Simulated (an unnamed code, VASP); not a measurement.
## PIr2: VASP beside the unnamed code

Wanted: the spread between two codes on one cell, functional and k mesh. The cell is taken from a series of VASP runs on this material, whose earlier steps may have relaxed, scaled or displaced it; both programs get it as it stands.

Method: plane waves, with VASP 6.6.1 beside it; relaxation of cell and atoms at r2SCAN with rVV10, in the unnamed code.

## 1. The structure

The structure is cubic, space group Fm-3m (No. 225). The conventional cell has a = 5.535 Å, b = 5.535 Å, c = 5.535 Å, α = 90.00°, β = 90.00°, γ = 90.00°. Nearest to Ir lie 4 P at 2.40 Å. Nearest to P lie 8 Ir at 2.40 Å. Farther neighbours are not listed.

## 2. The unnamed code: relaxation of cell and atoms, r2SCAN with rVV10

The unnamed code runs on its default PAW (the set named soft_2) files.

The relaxed volume is the usual yardstick between codes: its relative difference is about their pressure difference at one cell divided by the bulk modulus.

Contents of input.yaml:

```yaml
crystal:
  lattice:
    - [0.0, 2.7675, 2.7675]
    - [2.7675, 0.0, 2.7675]
    - [2.7675, 2.7675, 0.0]
  atoms:
    - { symbol: Ir, position: [0.75, 0.75, 0.75] }
    - { symbol: Ir, position: [0.25, 0.25, 0.25] }
    - { symbol: P, position: [0.0, 0.0, 0.0] }
hamiltonian:
  xc: r2scan
  pseudopotentials: { kind: paw }
  dispersion: rvv10
kpoints:
  mp_grid: { grid: [8, 8, 8] }
scf:
  occupations: { method: methfessel_paxton, width: 0.1 }
relax:
  f_tol: 0.01
  max_steps: 60
  cell: { stress_tol: 0.05 }
output:
  forces: true
  stress: true
```

Run with:

```
$ dft run input.yaml --threads 4 --pin off --max-ram 9216MiB --backend cpu --events-out ev --progress --plain --runs-dir out
```

Numbers of over 12 decimals in the logs are rounded to 6 here.

The program printed:

```text
Engine: dft, aarch64-unknown-linux-gnu
Pseudopotentials: kind: paw
Pseudopotential: Ir, paw, valence charge 17, recommended cutoff 500 eV (meta_gga), Ir.paw
Pseudopotential: P, paw, valence charge 5, recommended cutoff 500 eV (meta_gga), P.paw
Functional definition: r2SCAN+rVV10
  parameter k0 = 0.174
  parameter k1 = 0.065
  parameter a1 = 4.9479
  exchange = r2scan_x(k0 = k0, k1 = k1, a1 = a1)
  correlation = r2scan_c + rvv10(11.95, 0.0093)
Crystal: 3 atoms, lattice volume = 42.393 Å³
Basis set: ecut = 500 eV, 1067 PW (Γ), exchange–correlation on 128×128×128 points (64 copies of the dense FFT grid, shifted against one another)
Bands: 24, of which v1, the nominal top of the filled ones, is band 20 counted from 1 (19 counted from 0)
Symmetry: 48 space group operations
Space group: Fm-3m (ITA 225), of the structure as read, at distance tolerance 3.5e-5 Å
k-points: 29 of 512
Non-local potential: Ir, projectors of the file, l = 0: 3, l = 1: 2, l = 2: 2, l = 3: 1
Non-local potential: P, projectors of the file, l = 0: 2, l = 1: 2, l = 2: 2
PAW form: soft (Blöchl's): semilocal exchange-correlation on the pseudo side does not see the compensation charge
rVV10 density: all electrons in the spheres
PAW frozen core: Ir, regenerated for the run's functional (the file was generated under x = pbe(κ = 0.804, μ = 0.219515), c = pbe(β = 0.066725))
PAW frozen core: P, regenerated for the run's functional (the file was generated under x = pbe(κ = 0.804, μ = 0.219515), c = pbe(β = 0.066725))
PAW one-centre angular grid: Ir, 590 points (default); XC on 160 Gauss nodes
PAW one-centre angular grid: P, 302 points (default); XC on 160 Gauss nodes
Initial density: superposition of atomic densities (neutral atoms: chi_scale 0, normalization atom), corrected by the library's trained network
Initial wavefunctions: pseudopotential atomic-orbital guess
Functional: x = r2scan, c = r2scan + rvv10(b = 11.95, C = 0.0093); τ floored in thin density (d = 2e-4 eV/Å³)
SCF iter   1: F=—  HF=-24651.717064 eV  |F-HF|=—  |Δ(HF+E_count)|=         —  Δρ=1.33e-2  dr2=8.59e-2  dr2_τ=1.40e-1  ethr=1.77e-3  ⟨swp⟩=5.7  Hψ=3047  notcnv=0
preconditioner: auto → none  [insulator: Δε(μ)=0.112 eV  Ē_g=9.101 eV  σ=0.100 eV  W_gap=0.79  n_scr=14 (ndim 8)  ℏωp=27.4 eV  f_vac=0.002  D(μ)=0.40/eV (n_scr^D=0)  ε∞_Penn≈10.0]
SCF iter   2: F=—  HF=-24651.778814 eV  |F-HF|=—  |Δ(HF+E_count)|=   6.18e-2  S|Δr|=    0.00e0  Δρ=7.51e-3  dr2=2.84e-2  dr2_τ=8.93e-3  ethr=2.20e-4  ⟨swp⟩=2.0  Hψ=1353  notcnv=0  defer=10
SCF iter   3: F=—  HF=-24651.772108 eV  |F-HF|=—  |Δ(HF+E_count)|=   6.71e-3  S|Δr|=    0.00e0  Δρ=3.16e-3  dr2=1.48e-3  dr2_τ=2.45e-4  ethr=7.28e-5  ⟨swp⟩=2.0  Hψ=980  notcnv=0  defer=10
SCF iter   4: F=—  HF=-24651.772551 eV  |F-HF|=—  |Δ(HF+E_count)|=   4.43e-4  S|Δr|=    0.00e0  Δρ=3.96e-4  dr2=9.10e-5  dr2_τ=4.29e-6  ethr=3.79e-6  ⟨swp⟩=2.0  Hψ=1007  notcnv=0  defer=10
SCF iter   5: F=—  HF=-24651.772520 eV  |F-HF|=—  |Δ(HF+E_count)|=   3.10e-5  S|Δr|=    0.00e0  Δρ=1.44e-4  dr2=8.55e-6  dr2_τ=1.09e-6  ethr=2.33e-7  ⟨swp⟩=2.1  Hψ=991  notcnv=0  defer=10
SCF iter   6: F=—  HF=-24651.772519 eV  |F-HF|=—  |Δ(HF+E_count)|=   4.22e-7  S|Δr|=    0.00e0  Δρ=3.78e-5  dr2=3.00e-7  dr2_τ=1.16e-7  ethr=2.19e-8  ⟨swp⟩=2.0  Hψ=979  notcnv=0  defer=10
SCF iter   7: F=-24651.772520 eV  HF=-24651.772520 eV  |F-HF|=6.29e-10  |Δ(HF+E_count)|=   1.61e-7  S|Δr|=    0.00e0  Δρ=8.56e-6  dr2=2.22e-8  dr2_τ=1.37e-9  ethr=2.56e-10  ⟨swp⟩=4.8  Hψ=2375  notcnv=0
SCF 1 converged in 7 iterations: F = -24651.772520 eV  dr2 = 2.22e-8
  greatest PAW one-centre occupation: 1.002 electrons in one spin orbital (limit 2), on the Ir atom at site 1 (counted from 0), in its partial waves of l = 1
relax step   1: F+E_penalty+E_count = -24651.77251953 eV  Δ(F+E_penalty+E_count) = +0.000e0 eV  max|allowed force component| = 4.626e-17 eV/Å  Δτ_max = 0.0000 Å  P = -0.052 GPa  Ω = 42.393 Å³  (7 SCF iters, dr2 threshold 1.00e-7 eV, accepted)
[...]
relax step   2: F+E_penalty+E_count = -24651.77252589 eV  Δ(F+E_penalty+E_count) = -6.363e-6 eV  max|allowed force component| = 1.203e-16 eV/Å  Δτ_max = 0.0000 Å  P = +0.020 GPa  Ω = 42.383 Å³  energy of the carried Pulay correction = +5.390e-6 eV  (4 SCF iters, dr2 threshold 6.73e-9 eV, accepted)
[...]
relax step   3: F+E_penalty+E_count = -24651.77252588 eV  Δ(F+E_penalty+E_count) = +1.198e-8 eV  max|allowed force component| = 1.557e-16 eV/Å  Δτ_max = 0.0000 Å  P = +0.020 GPa  Ω = 42.383 Å³  stress off target by 2.04e-2 GPa  SCF on the basis re-selected at this cell (its energy is not comparable with the rows above)  (4 SCF iters)
basis re-selected at this cell: Δ(F+E_penalty+E_count) = +1.198e-8 eV, ΔP = -0.000 GPa vs the last step (what re-selecting the basis moved, of the pressure what is left beyond the Pulay correction that the steps carried, after the strain that the cell walked since its last selection, with what the two solves' SCF thresholds leave and, on support functions, any second-order correction that the steps lacked; it is no m [...]
SCF converged after 4 iterations
Stability not checked: this state was not tested for a lower state beside it, because cold or Methfessel-Paxton smearing, or corrected tetrahedra, fill the levels in a way that the test cannot read (fill_not_monotonic; see scf.lower_state_search)
Free energy (F): -24651.772526 eV
Harris-Foulkes:  -24651.772526 eV  (|F-HF|=7.28e-12)
Internal energy: -24651.774193 eV  (E = F + TS)
E sigma→0 (E₀):  -24651.772943 eV
Entropy (-TS):   0.001667 eV (0.556 meV/atom)
Fermi energy:    20.521723 eV
--- Per-component energies (eV) ---
  E_band       = -295.220616
  E_kinetic    = 1330.890238
  E_local      = -2870.929933  (includes V_loc(G=0)·N_el)
  E_nonlocal   = 178.798696
  E_hartree    = 1124.205414
  E_xc         = -567.304931
  E_vxc        = -738.667162  (∫ρ·V_xc dr)
  E_paw        = -19076.119981  (= ΣΔE_a)
  E_vpaw       = -488.748845  (= ΣTr[D̂ρ^β])
  E_aug_tail   = -0.000038  (compensation charges beyond the density's cutoff)
  E_vtau       = 45.025676  (kinetic-family band-sum trace: ∫τ·v_τ [+ j·A + Jᵃ·Aᵃ] dr)
  E_ewald      = -4770.589029
  E_core_change = -0.724629  (= ΣΔE_core)
  E_smearing   = 0.001667  (= −TS)
  E_closure    = 0.000000  (closes the sum)
  Σ components = -24651.772526   (vs F -24651.772526, Δ=0.00e0)
--- Forces (eV/Å), atoms counted from 1 ---
  atom   1  Ir     0.00000000     0.00000000     0.00000000
  atom   2  Ir    -0.00000000    -0.00000000    -0.00000000
  atom   3  P      0.00000000    -0.00000000     0.00000000
  max |Σ_I F_I| component: 5.55e-17 eV/Å
--- Stress (GPa, compression-positive) ---
        0.020376       0.000000       0.000000
        0.000000       0.020376       0.000000
        0.000000       0.000000       0.020376
  P = ⅓ Tr σ = 0.0204 GPa (0.204 kbar)
--- Relaxed structure (2 steps of the walk, 2 accepted, 1 SCFs on fresh bases) ---
  F+E_penalty+E_count = -24651.77252588 eV   max|allowed force component| = 1.557e-16 eV/Å   (the final SCF, on the basis selected at the relaxed cell)
  cell:  # Å, volume = 42.3830 Å³
    - [0, 2.767285, 2.767285]
    - [2.767285, 0, 2.767285]
    - [2.767285, 2.767285, 0]
  atoms:
    - { symbol: Ir, position: [0.750000, 0.750000, 0.750000] }
    - { symbol: Ir, position: [0.25, 0.25, 0.25] }
    - { symbol: P, position: [0, 0, 0] }
```

Elapsed: 3.6 s, on 4 threads of Arm Neoverse V2, shared host; peak memory 0.5 GiB.

(Continued in part 2 of 2.)

[Lines on the potential files, build, host, timing and source positions are cut from VASP's logs without a mark.]

[Logs are printed without paths, hosts, clocks, repeated set-up lines and the standing remarks that a program may print on its own settings, such as how far it seeks lower states.]

[Hosts, paths, dates, database ids (printed as entryN), source tags and the programs' standing remarks are cut or masked in the printed files.]
